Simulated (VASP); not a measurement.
# Se (R-3m) in VASP: notebook

The runs below take Se through relaxation of cell and atoms, single point, with PBE.

Program: VASP 6.6.1. These are calculated values, not measurements. Logs are shortened: lines on timing, memory, paths and dates and some standing lists are left out, and cuts for length are marked.

## (1) The crystal as given

Symmetry: R-3m, No. 166, trigonal system. The conventional cell has a = 3.892 Å, b = 3.892 Å, c = 2.748 Å, α = 90.00°, β = 90.00°, γ = 120.00°. Se (site symmetry -3m) has 8 Se at 2.43 to 2.75 Å as nearest neighbours.

This isn't the form of Se at room conditions, which is trigonal, of chains.

## (2) Relaxation of cell and atoms, PBE, target pressure 125 GPa, at which the enthalpy is minimised

INCAR

```
SYSTEM = Se
ALGO     = Fast           ! electronic algorithm
EDIFF    = 1E-6           ! SCF threshold, eV
EDIFFG   = -0.002         ! ionic threshold
ENCUT    = 600            ! plane-wave cutoff, eV
GGA      = PE             ! functional
IBRION   = 2              ! ionic algorithm
ISIF     = 3              ! what is computed and relaxed
ISMEAR   = -1             ! smearing method
LASPH    = .True.         ! aspherical terms in the spheres
LCHARG   = .False.        ! write CHGCAR
LREAL    = .False.        ! projectors in reciprocal space
LWAVE    = .False.        ! write WAVECAR
NELM     = 60             ! most SCF steps
NSW      = 80             ! ionic steps
PREC     = Accurate       ! precision mode
PSTRESS  = 1250.0       
SIGMA    = 0.1            ! smearing width, eV
```

KPOINTS

```
k-points
0
Gamma
  21 21 21
  0 0 0
```

POSCAR

```
Se
1.0
    1.9462290752      1.1236558805      0.9161464335
   -1.9462290752      1.1236558805      0.9161464335
    0.0000000000     -2.2473117609      0.9161464335
Se
1
Direct
    0.0000000000      0.0000000000      0.0000000000
```

Potentials or basis: VASP PAW PBE potentials, release 64 (Se).

Launch:

```
cat potpaw_PBE.64/Se/POTCAR > POTCAR
mpirun -np 1 vasp_std > vasp.out
```

OUTCAR:

```text
SYSTEM = Se
   EDIFF = 1E-6
   EDIFFG = -0.002
   ENCUT = 600
   GGA = PE
   IBRION = 2
   ISIF = 3
   ISMEAR = -1
   LASPH = .True.
   LREAL = .False.
   NELM = 60
   NSW = 80
   PREC = Accurate
   PSTRESS = 1250.0

 ion  position               nearest neighbor table
   1  0.000  0.000  0.000-

  LATTYP: Found a trigonal (rhomboedric) cell.
 ALAT       =     2.4268775079
 COS(alpha) =    -0.2862405437

  Lattice vectors:

 A1 = (   1.9462290752,   1.1236558805,   0.9161464335)
 A2 = (  -1.9462290752,   1.1236558805,   0.9161464335)
 A3 = (   0.0000000000,  -2.2473117609,   0.9161464335)

Analysis of symmetry for initial positions (statically):
=====================================================================
 Subroutine PRICEL returns:
 Original cell was already a primitive cell.

 Routine SETGRP: Setting up the symmetry group for a
 trigonal (rhombohedral) supercell.

 Subroutine GETGRP returns: Found 12 space group operations
 (whereof 12 operations were pure point group operations)
 out of a pool of 12 trial point group operations.

The static configuration has the point symmetry D_3d.

Analysis of symmetry for dynamics (positions and initial velocities):
=====================================================================
 Subroutine PRICEL returns:
 Original cell was already a primitive cell.

 Routine SETGRP: Setting up the symmetry group for a
 trigonal (rhombohedral) supercell.

 Subroutine GETGRP returns: Found 12 space group operations
 (whereof 12 operations were pure point group operations)
 out of a pool of 12 trial point group operations.

The dynamic configuration has the point symmetry D_3d.

 Subroutine INISYM returns: Found 12 space group operations
 (whereof 12 operations are pure point group operations),
 and found     1 'primitive' translations

----------------------------------------------------------------------------------------

                                     Primitive cell

  volume of cell :      12.0211

  direct lattice vectors                    reciprocal lattice vectors
     1.946229075  1.123655881  0.916146434     0.256907065  0.148325363  0.363842854
    -1.946229075  1.123655881  0.916146434    -0.256907065  0.148325363  0.363842854
     0.000000000 -2.247311761  0.916146434     0.000000000 -0.296650727  0.363842854

  length of vectors
     2.426877508  2.426877508  2.426877508     0.469449972  0.469449972  0.469449972

  position of ions in fractional coordinates (direct lattice)
     0.000000000  0.000000000  0.000000000

  ion indices of the primitive-cell ions
   primitive index   ion index
                 1           1

----------------------------------------------------------------------------------------

 KPOINTS: k-points

Automatic generation of k-mesh.
 Grid dimensions read from file:
 generate k-points for:   21   21   21

 Generating k-lattice:

  Cartesian coordinates                     Fractional coordinates (reciprocal lattice)
     0.012233670  0.007063113  0.017325850     0.047619048 -0.000000000  0.000000000
    -0.012233670  0.007063113  0.017325850    -0.000000000  0.047619048  0.000000000
     0.000000000 -0.014126225  0.017325850    -0.000000000 -0.000000000  0.047619048

  Length of vectors
     0.022354761  0.022354761  0.022354761

  Shift w.r.t. Gamma in fractional coordinates (k-lattice)
     0.000000000  0.000000000  0.000000000

 Subroutine IBZKPT returns following result:
 ===========================================

 Found    891 irreducible k-points:

 Following reciprocal coordinates:
            Coordinates               Weight
  0.000000  0.000000  0.000000      1.000000
  0.047619 -0.000000  0.000000      6.000000
  0.095238 -0.000000  0.000000      6.000000
  0.142857 -0.000000  0.000000      6.000000
  0.190476 -0.000000  0.000000      6.000000
  0.238095 -0.000000  0.000000      6.000000
[... 16 lines left out ...]
 -0.428571  0.047619 -0.000000     12.000000
 -0.380952  0.047619 -0.000000     12.000000
 [... further k-points ...]
   k-points           NKPTS =    891   k-points in BZ     NKDIM =    891   number of bands    NBANDS=      7
   number of dos      NEDOS =    301   number of ions     NIONS =      1
   total plane-waves  NPLWV =   8000
   dimension x,y,z NGX =    20 NGY =   20 NGZ =   20
   dimension x,y,z NGXF=    40 NGYF=   40 NGZF=   40
   ions per type =               1
   NGX,Y,Z   is equivalent  to a cutoff of  13.70, 13.70, 13.70 a.u.
   NGXF,Y,Z  is equivalent  to a cutoff of  27.40, 27.40, 27.40 a.u.
 SYSTEM =  Se
   PREC   = accura    normal or accurate (medium, high low for compatibility)
   ISTART =      0    job   : 0-new  1-cont  2-samecut
   ICHARG =      2    charge: 1-file 2-atom 10-const
   ISPIN  =      1    spin polarized calculation?
   LNONCOLLINEAR =      F non collinear calculations
   LSORBIT =      F    spin-orbit coupling
   LASPH  =      T    aspherical Exc in radial PAW
   ENCUT  =  600.0 eV  44.10 Ry    6.64 a.u.   4.85  4.85  4.85*2*pi/ulx,y,z
   NELM   =     60;   NELMIN=  2; NELMDL= -5     # of ELM steps
   EDIFF  = 0.1E-05   stopping-criterion for ELM
   LREAL  =      F    real-space projection
   EDIFFG = -.2E-02   stopping-criterion for IOM
   NSW    =     80    number of steps for IOM
   IBRION =      2    ionic relax: 0-MD 1-quasi-New 2-CG
   NFREE  =      1    steps in history (QN), initial steepest desc. (CG)
   ISIF   =      3    stress and relaxation
   ISYM   =      2    0-nonsym 1-usesym 2-fastsym
   POTIM  = 0.5000    time-step for ionic-motion
   TEBEG  =    0.0;   TEEND  =   0.0 temperature during run
   PSTRESS= 1250.0 pullay stress
   NELECT =       6.0000    total number of electrons
   NUPDOWN=      -1.0000    fix difference up-down
   EMIN   =  10.00;   EMAX   =-10.00  energy-range for DOS
   EFERMI =   0.00;   METHOD = LEGACY
   ISMEAR =    -1;   SIGMA  =   0.10  broadening in eV -4-tet -1-fermi 0-gaus
   EFERMI_NEDOS =   21; number of points for ismear=-14 and -15
   IALGO  =     68    algorithm
   IMIX   =      4    mixing-type and parameters
     AMIX     =   0.40;   BMIX     =  1.00
     AMIX_MAG =   1.60;   BMIX_MAG =  1.00
  volume/ion in A,a.u.               =      12.02        81.12
  Fermi-wavevector in a.u.,A,eV,Ry     =   1.298606  2.454010 22.944563  1.686378
  Thomas-Fermi vector in A             =   2.429924
   LORBIT       =      0    0 simple, 1 ext, 2 COOP (PROOUT), +10 PAW based schemes
   GGA     = PE    functional components
   LHFCALC =     F    Hartree Fock is set to
   AEXX    =    0.0000 exact exchange contribution
   IVDW    =     0    specifies the selected vdW correction
   LEPSILON=     F    determine dielectric tensor
   LRPA    =     F    only Hartree local field effects (RPA)
 conjugate gradient relaxation of ions
 non-spin polarized calculation
 RMM-DIIS sequential band-by-band and
  energy-cutoff  :      600.00
  volume of cell :       12.02
 maximum number of plane-waves:       427
   NGX =  9   NGY =  9   NGZ =  9

--------------------------------------- Ionic step        1  -------------------------------------------

 number of electron       5.9999999 magnetization

 Free energy of the ion-electron system (eV)
  ---------------------------------------------------
  ext. energy  EPLUGINS =         0.00000000
  ---------------------------------------------------
  free energy    TOTEN  =        -0.90828493 eV

  energy without entropy =       -0.89766180  energy(sigma->0) =       -0.90297336

------------------------ aborting loop because EDIFF is reached ----------------------------------------

  FORCE on cell =-STRESS in cart. coord.  units (eV):
  Direction    XX          YY          ZZ          XY          YZ          ZX
  --------------------------------------------------------------------------------------
  -------------------------------------------------------------------------------------
  Total        9.6328100      9.6328100      9.4875154     -0.0000000      0.0000000      0.0000000
  in kB     1283.8673224   1283.8673223   1264.5023687     -0.0000000      0.0000000      0.0000000
  external PRESSURE =      27.4123378 kB  Pullay stress =    1250.0000000 kB
[... 281 lines left out ...]
  enthalpy is  TOTEN    =         8.4694199821 eV   P V=        9.4320590480

--------------------------------------- Ionic step        9  -------------------------------------------

 number of electron       5.9999999 magnetization

 Free energy of the ion-electron system (eV)
  ---------------------------------------------------
  ext. energy  EPLUGINS =         0.00000000
  ---------------------------------------------------
  free energy    TOTEN  =        -0.94810692 eV

  energy without entropy =       -0.93709305  energy(sigma->0) =       -0.94259998

 E-fermi :  13.6692     XC(G=0): -13.1116

 val. band max:       13.6662338977   @ k =   0.4286   0.0952   0.0952
 cond. band min:      13.6706381791   @ k =  -0.4286   0.2381   0.1905
 fundamental gap:      0.0044042814
 Fermi energy:        13.6691698475

 k-point     1 :       0.0000    0.0000    0.0000
  band No.  band energies     occupation
      1      -9.0001      2.00000
      2      18.4665      0.00000
      3      20.7260      0.00000
      4      20.7260      0.00000
      5      25.6623      0.00000
      6      25.6623      0.00000
      7      28.1388      0.00000
[... 221 lines left out ...]
 k-point    24 :      -0.3810    0.0476   -0.0000
  band No.  band energies     occupation
      1      -4.8013      2.00000
      2       4.9300      2.00000
      3      15.7055      0.00000
      4      18.2329      0.00000
      5      22.3024      0.00000
      6      23.4483      0.00000
      7      33.0487      0.00000

 [... further k-points ...]

------------------------ aborting loop because EDIFF is reached ----------------------------------------

  FORCE on cell =-STRESS in cart. coord.  units (eV):
  Direction    XX          YY          ZZ          XY          YZ          ZX
  --------------------------------------------------------------------------------------
  -------------------------------------------------------------------------------------
  Total        9.4172614      9.4172614      9.4163561      0.0000000      0.0000000      0.0000000
  in kB     1249.9716559   1249.9716558   1249.8514873      0.0000000      0.0000002      0.0000000
  external PRESSURE =      -0.0684003 kB  Pullay stress =    1250.0000000 kB
[... 16 lines left out ...]
  FREE ENERGIE OF THE ION-ELECTRON SYSTEM (eV)
  ---------------------------------------------------
  free  energy   TOTEN  =        -0.9481069152 eV

  energy  without entropy=       -0.9370930480  energy(sigma->0) =       -0.94259998

  enthalpy is  TOTEN    =         8.4693680319 eV   P V=        9.4174749471

 reached required accuracy - stopping structural energy minimisation
```

Run time: 1.7 min. Hardware: 1 thread of Intel Xeon 6975P-C (Granite Rapids), shared host; peak memory 0.23 GiB.

What came out:

| Quantity | Value |
| --- | --- |
| Free energy | -0.9481 eV |
| Relaxed volume | 12.07 Å³/atom |
| Relaxed cell | a = 2.437 Å, b = 2.437 Å, c = 2.437 Å, α = 106.97°, β = 106.97°, γ = 106.97° |
| Space group after relaxing (to 0.05 Å) | R-3m (No. 166) |
| Energy change on relaxing (the enthalpy is what falls) | -39.8 meV/atom |
| Ionic steps | 9 |
| Pressure after relaxing | 125.0 GPa |
| Band gap on the k mesh | none (metal or under the smearing width) |

The path:
| step | energy change (eV) | largest force (eV/Å) | pressure (GPa) | volume (Å³) |
| --- | --- | --- | --- | --- |
| 1 | 0.0000 | 0.0000 | 127.74 | 12.02 |
| 2 | -0.2709 | 0.0000 | 112.77 | 12.38 |
| 3 | -0.0537 | 0.0000 | 124.76 | 12.09 |
| 4 | -0.0486 | 0.0000 | 124.87 | 12.08 |
| 5 | -0.0405 | 0.0000 | 125.06 | 12.07 |
| 6 | -0.0383 | 0.0000 | 125.12 | 12.07 |
| 7 | -0.0371 | 0.0000 | 125.15 | 12.07 |
| 8 | -0.0544 | 0.0000 | 124.18 | 12.09 |
| 9 | -0.0398 | 0.0000 | 124.99 | 12.07 |

Final structure:
```
Se
1.0
     1.95887    1.13095    0.90810
    -1.95887    1.13095    0.90810
     0.00000   -2.26191    0.90810
Se
1
Direct
  0.00000 0.00000 0.00000
```

Caveat: the cell is relaxed towards a set pressure, so the enthalpy falls and the energy may rise. Zero-point motion and thermal expansion aren't in these numbers.

[end of part 1 of 2]
